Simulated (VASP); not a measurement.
Set up this calculation in VASP 6.6.1, as the native input.

* Task: single point
* Functional: PBEsol
* Potentials or basis: VASP PAW PBE potentials, release 64 (Au, Sn_d, Pd)
* Cutoff: 520 eV
* k mesh: 7 × 7 × 5
* Occupations: fermi-dirac, width 0.05 eV
* Spin: no spin polarisation
* Dipole correction: no
* Further INCAR settings: ALGO = Normal; EDIFF = 1e-06; NBANDS = 32

The structure of Sn2PdAu lies in POSCAR:

```
Sn2PdAu
1.0
    4.2178005830      0.0000000000      0.0000000000
   -2.1089002914      3.6527224529      0.0000000000
    0.0000000000      0.0000000000      5.7732830697
Au Sn Pd
1 2 1
Direct
    0.0000000000      0.0000000000      0.5000000000
    0.6666666667      0.3333333333      0.7645303700
    0.3333333333      0.6666666667      0.2354696300
    0.0000000000      0.0000000000      0.0000000000
```

The cell comes from a database or a generator and needn't be the stable form of this composition.

The cell isn't the ideal one: volume scaled by 1.04.

These files were run (other wordings do the same):

INCAR

```
PREC     = Accurate       # precision mode
ENCUT    = 520            # plane-wave cutoff, eV
EDIFF    = 1E-6           # SCF threshold, eV
ISMEAR   = -1             # smearing method
SIGMA    = 0.05           # smearing width, eV
LREAL    = False          # projectors in reciprocal space
LASPH    = True           # aspherical terms in the spheres
NELM     = 60             # most SCF steps
ALGO     = Normal         # electronic algorithm
ISIF     = 2              # what is computed and relaxed
LWAVE    = False          # write WAVECAR
LCHARG   = False          # write CHGCAR
GGA      = PS             # functional
NBANDS   = 32             # bands
```

KPOINTS

```
Automatic mesh
0
Gamma
  7 7 5
```

Potentials or basis: VASP PAW PBE potentials, release 64 (Au, Sn_d, Pd).

Launch:

```console
$ cat potpaw_PBE.64/Au/POTCAR potpaw_PBE.64/Sn_d/POTCAR potpaw_PBE.64/Pd/POTCAR > POTCAR
$ mpirun -np 1 vasp_std > vasp.out
```

Results of the run:

```
Pressure               : -5.6 GPa
Largest force          : 0.038 eV/Å
Band gap on the k mesh : none (metal or under the smearing width)
```

Caveat: the PAW data sets were made with another functional, which shifts forces and pressure a little.

It took 53 s on 1 thread of Intel(R) Xeon(R) Platinum 8488C (Sapphire Rapids), on a shared host, peak memory 0.27 GiB.
